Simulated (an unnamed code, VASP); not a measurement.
# As in two plane-wave programs, part 2 of 2

Aim: how closely do two programs agree when they are given the same cell, functional and k mesh? The cell is taken from a series of runs on this material, whose earlier steps may have relaxed, scaled, displaced or heated it; both programs get it as it stands.

VASP 6.6.1 and the unnamed code.

So far. Step 5 (unnamed code: single point, PBEsol, pair 2): The run ends at a pressure of 0.28 GPa, with forces up to 0.0069 eV/Å. Step 6 (VASP: single point, PBEsol, pair 2): The run ends at a pressure of 0.62 GPa, with forces up to 0.0065 eV/Å.

### 7. Side by side

What differs besides the data sets and the points named for the pairs above, as far as they apply: the data sets hold 60 valence electrons in the unnamed code (on its default PAW (the set named soft_2) files) and 20 in VASP; the cutoff is 420 eV in the unnamed code and 500 eV in VASP. Total energies have different zeros and are not compared.

Compared:

```csv
quantity,unnamed code,VASP,difference
pressure (GPa),0.28,0.62,-0.34
```

The largest component of a force difference here is 10 meV/Å.

### 8. The unnamed code: single point, PBEsol, pair 3

A single point takes one fixed geometry, so differences don't come from the geometry; what else differs is listed under the comparison.

The cell is taken from a series of runs on this material, whose earlier steps may have relaxed, scaled, displaced or heated it; both programs get it as it stands.

Contents of input.yaml:

```yaml
crystal:
  lattice:
    - [0.0, -2.6885784294, -2.6885784294]
    - [0.0, -2.6885784294, 2.6885784294]
    - [-5.3771568589, -2.6885784294, 0.0]
  atoms:
    - { symbol: As, position: [0.3381794452, 0.875, 0.25] }
    - { symbol: As, position: [0.9118205548, 0.375, 0.25] }
    - { symbol: As, position: [0.125, 0.625, 0.75] }
    - { symbol: As, position: [0.625, 0.125, 0.75] }
kpoints:
  mp_grid: { grid: [10, 10, 10] }
hamiltonian:
  xc: pbesol
scf:
  occupations: { method: methfessel_paxton, width: 0.15 }
output:
  forces: true
  stress: true
  eigenvalues: true
```

The run is started by

```bash
$ dft run input.yaml --threads 4 --pin off --max-ram 7168MiB --backend cpu --events-out ev --progress --plain --runs-dir out
```

Numbers of over 12 decimals in the logs are rounded to 6 here.

Log:

```text
[...]
Crystal: 4 atoms, lattice volume = 77.737 Å³
Basis set: ecut = 420 eV, 1517 PW (Γ), exchange–correlation on 54×54×90 points (8 copies of the dense FFT grid, shifted against one another)
Bands: 36, of which v1, the nominal top of the filled ones, is band 30 counted from 1 (29 counted from 0)
Symmetry: 8 space group operations
[...]
k-points: 171 of 1000
[...]
k-point 0: bands = [... 26 lower, 8.5224, 8.5295, 8.7244, 14.3653, 14.9863, 15.0321, 15.3763, 15.9088, ... 2 higher]
  k-point 1: bands = [... 26 lower, 8.2688, 8.7861, 9.0283, 13.6581, 14.2655, 15.2452, 15.5109, 16.1910, ... 2 higher]
  k-point 2: bands = [... 26 lower, 7.9932, 9.1618, 9.4220, 12.4047, 13.8683, 14.0741, 15.8070, 16.3145, ... 2 higher]
  k-point 170: bands = [... 26 lower, 6.6812, 7.0774, 8.6137, 9.6417, 14.5287, 15.5901, 15.6513, 16.9364, ... 2 higher]
[key lines of the parts left out:]
SCF converged after 6 iterations
Free energy (F): -19251.760761 eV
Fermi energy:    11.904507 eV
P = ⅓ Tr σ = 1.7950 GPa (17.950 kbar)
```

It took 5.2 s on 4 threads of Arm Neoverse V1, shared host; peak memory 0.6 GiB.

The run ends at a pressure of 1.80 GPa, with forces up to 0.43 eV/Å.

### 9. VASP: single point, PBEsol, pair 3

The same cell, functional, mesh and smearing now go to VASP, with its own data sets.

Contents of INCAR:

```
SYSTEM = As
PREC = Accurate
ENCUT = 500
EDIFF = 1E-06
NELM = 120
ISMEAR = 1
SIGMA = 0.15
LREAL = .FALSE.
ALGO = Normal
GGA = PS
NBANDS = 16
LORBIT = 11
LWAVE = .FALSE.
LCHARG = .FALSE.
ISIF = 2
LASPH = .TRUE.
GGA_COMPAT = .FALSE.
KPAR = 2
```

Contents of POSCAR:

```
As
1.0
    0.0000000000     -2.6885784294     -2.6885784294
    0.0000000000     -2.6885784294      2.6885784294
   -5.3771568589     -2.6885784294      0.0000000000
As
4
Direct
    0.3381794452      0.8750000000      0.2500000000
    0.9118205548      0.3750000000      0.2500000000
    0.1250000000      0.6250000000      0.7500000000
    0.6250000000      0.1250000000      0.7500000000
```

Contents of KPOINTS:

```
Automatic mesh
0
Gamma
10 10 10
0 0 0
```

PAW data sets: As (PBE family, release 64).

The run is started by

```bash
$ mpirun -np 2 vasp_std
```

Log:

```text
[... set-up lines as in an earlier step ...]
 entering main loop
       N       E                     dE             d eps       ncg     rms          rms(c)
DAV:   1     0.696133979486E+02    0.69613E+02   -0.80988E+03  5472   0.103E+03
DAV:   2    -0.159619517215E+02   -0.85575E+02   -0.82895E+02  7664   0.160E+02
DAV:   3    -0.201087809715E+02   -0.41468E+01   -0.41178E+01  6936   0.378E+01
DAV:   4    -0.201341002627E+02   -0.25319E-01   -0.25308E-01  6768   0.331E+00
[...]
DAV:   8    -0.201068964292E+02   -0.71531E-04   -0.11545E-04  7384   0.683E-02    0.440E-02
DAV:   9    -0.201069202879E+02   -0.23859E-04   -0.27784E-05  6424   0.373E-02    0.586E-03
DAV:  10    -0.201069205720E+02   -0.28413E-06   -0.10069E-06  5248   0.675E-03
   1 F= -.20106921E+02 E0= -.20107088E+02  d E =0.501054E-03
```

Parts of OUTCAR (step 9):

```text
  Total        0.7154534      1.2357274      1.2357274      0.0000000      0.2093502      0.0000000
  in kB       14.7456465     25.4686034     25.4686034      0.0000000      4.3147517      0.0000000
  external PRESSURE =      21.8942845 kB  Pullay stress =       0.0000000 kB

 POSITION                                       TOTAL-FORCE (eV/Angst)
 -----------------------------------------------------------------------------------
     -1.34429     -3.93387      1.44328         0.000000     -0.339918     -0.339918
     -1.34429     -4.13186     -1.44328         0.000000      0.339918      0.339918
     -4.03287     -4.03287      1.34429        -0.000000     -0.000000     -0.000000
     -4.03287     -4.03287     -1.34429         0.000000     -0.000000      0.000000
 -----------------------------------------------------------------------------------
    total drift:                               -0.000000     -0.000000      0.000000

  FREE ENERGIE OF THE ION-ELECTRON SYSTEM (eV)
  ---------------------------------------------------
  free  energy   TOTEN  =       -20.1069205720 eV

  energy  without entropy=      -20.1074216257  energy(sigma->0) =      -20.10708759

[... 2 parts as in an earlier step ...]

[... 1 further part left out ...]
[key lines of the parts left out:]
E-fermi :   6.0559
```

The run ends at a pressure of 2.19 GPa, with forces up to 0.48 eV/Å.

### 10. Side by side

What differs besides the data sets and the points named for the pairs above, as far as they apply: the data sets hold 60 valence electrons in the unnamed code (on its default PAW (the set named soft_2) files) and 20 in VASP. Total energies have different zeros and are not compared.

Compared:

```csv
quantity,unnamed code,VASP,difference
pressure (GPa),1.80,2.19,-0.39
```

Forces (eV/Å; atoms numbered as in POSCAR):

```csv
atom,"unnamed code x, y, z","VASP x, y, z"
As1,"0.000, -0.305, -0.305","0.000, -0.340, -0.340"
As2,"0.000, 0.305, 0.305","0.000, 0.340, 0.340"
As3,"0.000, 0.000, 0.000","0.000, 0.000, 0.000"
As4,"0.000, 0.000, 0.000","0.000, 0.000, 0.000"
```

The forces differ by 20 meV/Å r.m.s., which is 10.3 % of the r.m.s. force of 0.196 eV/Å (both taken over all components).

### 11. Summary of results

* r.m.s. force difference (single point, PBEsol, pair 1): 0.41 % of the r.m.s. force
* difference in pressure (single point, PBEsol, pair 2): -0.34 GPa
* r.m.s. force difference (single point, PBEsol, pair 3): 20 meV/Å

**Reading.** The r.m.s. force difference is 20 meV/Å (single point, PBEsol, pair 3), beyond the 12 meV/Å picked in this series as the mark of a large difference. The data sets hold unlike numbers of valence electrons (60 in the unnamed code and 20 in VASP), so part of the differences may come from the potentials. VASP's data sets differ among the pairs, so a change from pair to pair isn't the functional's or the coupling's alone. What causes the difference of the single point, PBEsol, pair 3 pair stays open here. 1 further pair of this series is not shown here. How closely two codes agree says nothing of how well the functional describes the real material.

[Lines on the potential files, build, host, timing and source positions are cut from VASP's logs without a mark.]

[Logs are printed without paths, hosts, clocks, repeated set-up lines and the standing remarks that a program may print on its own settings, such as how far it seeks lower states.]

[Hosts, paths, dates, database ids (printed as entryN), source tags and the programs' standing remarks are cut or masked in the printed files.]

[VASP runs that did not converge can be left out without a line of their own.]
